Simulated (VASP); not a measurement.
# EuIr2 (Fd-3m) in VASP: notebook

EuIr2 is run at these levels: LDA; tasks: single point.

Program: VASP 6.6.1. These are calculated values, not measurements. Logs are shortened: lines on timing, memory, paths and dates and some standing lists are left out, and cuts for length are marked.

**1. The cell of the first run**

It takes space group Fd-3m (No. 227, cubic). The conventional cell has a = 7.634 Å, b = 7.634 Å, c = 7.634 Å, α = 90.00°, β = 90.00°, γ = 90.00°. Within 4.2 Å of Eu (site symmetry -43m) lie 12 Ir at 3.16 Å and 4 Eu at 3.31 Å. Within 3.6 Å of Ir (site symmetry -3m) lie 6 Ir at 2.70 Å and 6 Eu at 3.16 Å.

**2. Single point, LDA, collinear spin, antiferromagnetic start**

File INCAR:

```
PREC = Accurate
ENCUT = 520
EDIFF = 1E-6
ISMEAR = 1
SIGMA = 0.25
LREAL = False
LASPH = True
NELM = 150
ALGO = Normal
ISIF = 2
LWAVE = False
LCHARG = False
ISPIN = 2
MAGMOM = 7 -7 0 0 0 0
LORBIT = 11
LMAXMIX = 6
GGA = CA
NBANDS = 48
```

File KPOINTS:

```
Automatic mesh
0
Gamma
  6 6 6
```

File POSCAR:

```
EuIr2
1.0
    0.0000000000      3.8170677900      3.8170677900
    3.8170677900      0.0000000000      3.8170677900
    3.8170677900      3.8170677900      0.0000000000
Eu Ir
2 4
Direct
    0.7500000000      0.7500000000      0.7500000000
    0.5000000000      0.5000000000      0.5000000000
    0.1250000000      0.6250000000      0.1250000000
    0.1250000000      0.1250000000      0.6250000000
    0.6250000000      0.1250000000      0.1250000000
    0.1250000000      0.1250000000      0.1250000000
```

Potentials or basis: VASP PAW PBE potentials, release 64 (Eu, Ir).

Launch:

```sh
$ cat potpaw_PBE.64/Eu/POTCAR potpaw_PBE.64/Ir/POTCAR > POTCAR
$ mpirun -np 1 vasp_std > vasp.out
```

OUTCAR:

```text
PREC = Accurate
   ENCUT = 520
   EDIFF = 1E-6
   ISMEAR = 1
   LREAL = False
   LASPH = True
   NELM = 150
   ISIF = 2
   ISPIN = 2
   LORBIT = 11
   GGA = CA

 ion  position               nearest neighbor table
   1  0.750  0.750  0.750-   3 3.16   4 3.16   5 3.16   3 3.16   5 3.16   6 3.16   4 3.16   5 3.16
                             6 3.16   3 3.16   4 3.16   6 3.16   2 3.31   2 3.31   2 3.31   2 3.31
   2  0.500  0.500  0.500-   3 3.16   4 3.16   6 3.16   4 3.16   5 3.16   6 3.16   3 3.16   5 3.16
                             6 3.16   3 3.16   4 3.16   5 3.16   1 3.31   1 3.31   1 3.31   1 3.31
   3  0.125  0.625  0.125-   6 2.70   4 2.70   4 2.70   5 2.70   6 2.70   5 2.70   1 3.16   1 3.16
                             2 3.16   1 3.16   2 3.16   2 3.16
   4  0.125  0.125  0.625-   6 2.70   3 2.70   5 2.70   6 2.70   3 2.70   5 2.70   1 3.16   2 3.16
                             2 3.16   1 3.16   2 3.16   1 3.16
   5  0.625  0.125  0.125-   6 2.70   4 2.70   3 2.70   3 2.70   4 2.70   6 2.70   1 3.16   2 3.16
                             1 3.16   2 3.16   1 3.16   2 3.16
   6  0.125  0.125  0.125-   3 2.70   4 2.70   5 2.70   4 2.70   3 2.70   5 2.70   2 3.16   1 3.16
                             2 3.16   1 3.16   2 3.16   1 3.16

  LATTYP: Found a face centered cubic cell.
 ALAT       =     7.6341355800

  Lattice vectors:

 A1 = (   0.0000000000,   3.8170677900,   3.8170677900)
 A2 = (   3.8170677900,   0.0000000000,   3.8170677900)
 A3 = (   3.8170677900,   3.8170677900,   0.0000000000)

Analysis of symmetry for initial positions (statically):
=====================================================================
 Subroutine PRICEL returns:
 Original cell was already a primitive cell.

 Routine SETGRP: Setting up the symmetry group for a
 face centered cubic supercell.

 Subroutine GETGRP returns: Found 48 space group operations
 (whereof 24 operations were pure point group operations)
 out of a pool of 48 trial point group operations.

The static configuration has the point symmetry T_d .
 The point group associated with its full space group is O_h .

Analysis of symmetry for dynamics (positions and initial velocities):
=====================================================================
 Subroutine PRICEL returns:
 Original cell was already a primitive cell.

 Routine SETGRP: Setting up the symmetry group for a
 face centered cubic supercell.

 Subroutine GETGRP returns: Found 48 space group operations
 (whereof 24 operations were pure point group operations)
 out of a pool of 48 trial point group operations.

The dynamic configuration has the point symmetry T_d .
 The point group associated with its full space group is O_h .

Analysis of structural, dynamic, and magnetic symmetry:
=====================================================================
 Subroutine PRICEL returns:
 Original cell was already a primitive cell.

 Routine SETGRP: Setting up the symmetry group for a
 face centered cubic supercell.

 Subroutine GETGRP returns: Found 48 space group operations
 (whereof 24 operations were pure point group operations)
 out of a pool of 48 trial point group operations.

The overall configuration has the point symmetry T_d .
 The point group associated with its full space group is O_h .

 Subroutine INISYM returns: Found 48 space group operations
 (whereof 24 operations are pure point group operations),
 and found     1 'primitive' translations

----------------------------------------------------------------------------------------

                                     Primitive cell

  volume of cell :     111.2294

  direct lattice vectors                    reciprocal lattice vectors
     0.000000000  3.817067790  3.817067790    -0.130990600  0.130990600  0.130990600
     3.817067790  0.000000000  3.817067790     0.130990600 -0.130990600  0.130990600
     3.817067790  3.817067790  0.000000000     0.130990600  0.130990600 -0.130990600

  length of vectors
     5.398149037  5.398149037  5.398149037     0.226882374  0.226882374  0.226882374

  position of ions in fractional coordinates (direct lattice)
     0.750000000  0.750000000  0.750000000
     0.500000000  0.500000000  0.500000000
     0.125000000  0.625000000  0.125000000
     0.125000000  0.125000000  0.625000000
     0.625000000  0.125000000  0.125000000
     0.125000000  0.125000000  0.125000000

  ion indices of the primitive-cell ions
   primitive index   ion index
                 1           1
                 2           2
                 3           3
                 4           4
                 5           5
                 6           6

----------------------------------------------------------------------------------------

 KPOINTS: Automatic mesh

Automatic generation of k-mesh.
 Grid dimensions read from file:
 generate k-points for:    6    6    6

 Generating k-lattice:

  Cartesian coordinates                     Fractional coordinates (reciprocal lattice)
    -0.021831767  0.021831767  0.021831767     0.166666667  0.000000000  0.000000000
     0.021831767 -0.021831767  0.021831767     0.000000000  0.166666667  0.000000000
     0.021831767  0.021831767 -0.021831767     0.000000000  0.000000000  0.166666667

  Length of vectors
     0.037813729  0.037813729  0.037813729

  Shift w.r.t. Gamma in fractional coordinates (k-lattice)
     0.000000000  0.000000000  0.000000000

 Subroutine IBZKPT returns following result:
 ===========================================

 Found     16 irreducible k-points:

 Following reciprocal coordinates:
            Coordinates               Weight
  0.000000  0.000000  0.000000      1.000000
  0.166667  0.000000  0.000000      8.000000
  0.333333  0.000000  0.000000      8.000000
  0.500000  0.000000  0.000000      4.000000
  0.166667  0.166667  0.000000      6.000000
  0.333333  0.166667  0.000000     24.000000
[... 8 lines left out ...]
 -0.333333  0.333333  0.166667     24.000000
 -0.333333  0.500000  0.166667     12.000000
   k-points           NKPTS =     16   k-points in BZ     NKDIM =     16   number of bands    NBANDS=     48
   number of dos      NEDOS =    301   number of ions     NIONS =      6
   total plane-waves  NPLWV =  64000
   dimension x,y,z NGX =    40 NGY =   40 NGZ =   40
   dimension x,y,z NGXF=    80 NGYF=   80 NGZF=   80
   ions per type =               2   4
   NGX,Y,Z   is equivalent  to a cutoff of  12.32, 12.32, 12.32 a.u.
   NGXF,Y,Z  is equivalent  to a cutoff of  24.64, 24.64, 24.64 a.u.
 SYSTEM =  unknown system
   PREC   = accura    normal or accurate (medium, high low for compatibility)
   ISTART =      0    job   : 0-new  1-cont  2-samecut
   ICHARG =      2    charge: 1-file 2-atom 10-const
   ISPIN  =      2    spin polarized calculation?
   LNONCOLLINEAR =      F non collinear calculations
   LSORBIT =      F    spin-orbit coupling
   LASPH  =      T    aspherical Exc in radial PAW
   ENCUT  =  520.0 eV  38.22 Ry    6.18 a.u.  10.04 10.04 10.04*2*pi/ulx,y,z
   NELM   =    150;   NELMIN=  2; NELMDL= -5     # of ELM steps
   EDIFF  = 0.1E-05   stopping-criterion for ELM
   LREAL  =      F    real-space projection
   EDIFFG = 0.1E-04   stopping-criterion for IOM
   NSW    =      0    number of steps for IOM
   IBRION =     -1    ionic relax: 0-MD 1-quasi-New 2-CG
   NFREE  =      0    steps in history (QN), initial steepest desc. (CG)
   ISIF   =      2    stress and relaxation
   ISYM   =      2    0-nonsym 1-usesym 2-fastsym
   POTIM  = 0.5000    time-step for ionic-motion
   TEBEG  =    0.0;   TEEND  =   0.0 temperature during run
   PSTRESS=    0.0 pullay stress
   NELECT =      70.0000    total number of electrons
   NUPDOWN=      -1.0000    fix difference up-down
   EMIN   =  10.00;   EMAX   =-10.00  energy-range for DOS
   EFERMI =   0.00;   METHOD = LEGACY
   ISMEAR =     1;   SIGMA  =   0.25  broadening in eV -4-tet -1-fermi 0-gaus
   EFERMI_NEDOS =   21; number of points for ismear=-14 and -15
   IALGO  =     38    algorithm
   IMIX   =      4    mixing-type and parameters
     AMIX     =   0.40;   BMIX     =  1.00
     AMIX_MAG =   1.60;   BMIX_MAG =  1.00
  volume/ion in A,a.u.               =      18.54       125.10
  Fermi-wavevector in a.u.,A,eV,Ry     =   1.402925  2.651143 26.778949  1.968197
  Thomas-Fermi vector in A             =   2.525638
   LORBIT       =     11    0 simple, 1 ext, 2 COOP (PROOUT), +10 PAW based schemes
   GGA     = CA    functional components
   LHFCALC =     F    Hartree Fock is set to
   AEXX    =    0.0000 exact exchange contribution
   IVDW    =     0    specifies the selected vdW correction
   LEPSILON=     F    determine dielectric tensor
   LRPA    =     F    only Hartree local field effects (RPA)
 spin polarized calculation
 Methfessel and Paxton  Order N= 1 SIGMA  =   0.25
  energy-cutoff  :      520.00
  volume of cell :      111.23
 maximum number of plane-waves:      3024
   NGX = 21   NGY = 21   NGZ = 21

 number of electron      69.9999993 magnetization       0.0000000

 number of electron      69.9999993 magnetization      -0.0000000

 Free energy of the ion-electron system (eV)
  ---------------------------------------------------
  ext. energy  EPLUGINS =         0.00000000
  ---------------------------------------------------
  free energy    TOTEN  =       -67.59712658 eV

  energy without entropy =      -67.60717121  energy(sigma->0) =      -67.60047479

 E-fermi :   6.1379     XC(G=0): -12.7205

 val. band max:        6.1374911761   @ k =   0.5000   0.0000   0.0000
 cond. band min:       6.1421753152   @ k =   0.3333   0.1667   0.0000
 fundamental gap:      0.0046841391
 Fermi energy:         6.1379161077

 spin component 1

 k-point     1 :       0.0000    0.0000    0.0000
  band No.  band energies     occupation
      1     -34.4573      1.00000
      2     -31.7863      1.00000
      3     -13.4125      1.00000
      4     -13.4125      1.00000
      5     -13.4125      1.00000
      6     -11.4003      1.00000
[... 39 lines left out ...]
     46      10.0487     -0.00000
     47      10.0487     -0.00000
[... 708 lines left out ...]
      6     -11.4553      1.00000
[... 39 lines left out ...]
     46      10.1557     -0.00000
     47      10.2340     -0.00000
 Fermi energy:         6.1379161077

 spin component 2

 k-point     1 :       0.0000    0.0000    0.0000
  band No.  band energies     occupation
      1     -34.4573      1.00000
      2     -31.7863      1.00000
      3     -13.4125      1.00000
      4     -13.4125      1.00000
      5     -13.4125      1.00000
      6     -11.4003      1.00000
[... 39 lines left out ...]
     46      10.0487     -0.00000
     47      10.0487     -0.00000
[... 708 lines left out ...]
      6     -11.4553      1.00000
[... 39 lines left out ...]
     46      10.1557     -0.00000
     47      10.2392     -0.00000
 [bands above 47 left out]

------------------------ aborting loop because EDIFF is reached ----------------------------------------

  FORCE on cell =-STRESS in cart. coord.  units (eV):
  Direction    XX          YY          ZZ          XY          YZ          ZX
  --------------------------------------------------------------------------------------
  -------------------------------------------------------------------------------------
  Total       -6.1043866     -6.1043866     -6.1043866      0.0000000     -0.0000000      0.0000000
  in kB      -87.9291756    -87.9291756    -87.9291756      0.0000000     -0.0000000      0.0000000
  external PRESSURE =     -87.9291756 kB  Pullay stress =       0.0000000 kB

 VOLUME and BASIS-vectors are now :
 -----------------------------------------------------------------------------
  energy-cutoff  :      520.00
  volume of cell :      111.23
      direct lattice vectors                 reciprocal lattice vectors
     0.000000000  3.817067790  3.817067790    -0.130990600  0.130990600  0.130990600
     3.817067790  0.000000000  3.817067790     0.130990600 -0.130990600  0.130990600
     3.817067790  3.817067790  0.000000000     0.130990600  0.130990600 -0.130990600

 POSITION                                       TOTAL-FORCE (eV/Angst)
 -----------------------------------------------------------------------------------
      5.72560      5.72560      5.72560         0.000000     -0.000000     -0.000000
      3.81707      3.81707      3.81707        -0.000000      0.000000      0.000000
      2.86280      0.95427      2.86280        -0.000000      0.000000     -0.000000
      2.86280      2.86280      0.95427        -0.000000      0.000000     -0.000000
      0.95427      2.86280      2.86280        -0.000000      0.000000     -0.000000
      0.95427      0.95427      0.95427        -0.000000      0.000000     -0.000000
 -----------------------------------------------------------------------------------
    total drift:                               -0.000000     -0.000000      0.000000

  FREE ENERGIE OF THE ION-ELECTRON SYSTEM (eV)
  ---------------------------------------------------
  free  energy   TOTEN  =       -67.5971265808 eV

  energy  without entropy=      -67.6071712084  energy(sigma->0) =      -67.60047479

 total charge

# of ion       s       p       d       f       tot
--------------------------------------------------
    1        2.055   5.688   0.524   6.447  14.714
    2        2.055   5.688   0.524   6.447  14.714
    3        0.724   0.534   7.026   0.000   8.284
    4        0.724   0.534   7.026   0.000   8.284
    5        0.724   0.534   7.026   0.000   8.284
    6        0.724   0.534   7.026   0.000   8.284
--------------------------------------------------
tot          7.005  13.512  29.152  12.894  62.563

 magnetization (x)

# of ion       s       p       d       f       tot
--------------------------------------------------
    1       -0.005  -0.079   0.071   6.363   6.350
    2        0.005   0.079  -0.071  -6.363  -6.350
    3        0.000   0.000   0.000   0.000   0.000
    4        0.000   0.000   0.000   0.000   0.000
    5        0.000   0.000   0.000   0.000   0.000
    6        0.000   0.000   0.000   0.000   0.000
--------------------------------------------------
tot          0.000   0.000   0.000  -0.000  -0.000
```

Wall time 4.2 min (1 thread of Intel Xeon 6975P-C (Granite Rapids), shared host); peak memory 0.31 GiB.

What came out:

```yaml
Free_energy: -67.5971 eV
Pressure: -8.8 GPa
Band_gap_on_the_k_mesh: zero (filled and empty bands overlap)
Net_moment: 0.00 μB per cell
Site_moments: Eu +6.35, -6.35; Ir +0.00 μB
Valence_electrons_inside_the_program's_atomic_spheres: Eu 14.71; Ir 8.28
```

Caveat: the cell stands under tension; the antiferromagnetic order is the one typed at the start, and another may lie lower; the PAW data sets were made with another functional, which shifts forces and pressure a little; spin-orbit coupling is left out, which moves the levels of the heavy elements; semilocal functionals describe open f shells poorly, which spoils levels, moments and volumes.

(Continued in part 2 of 2.)
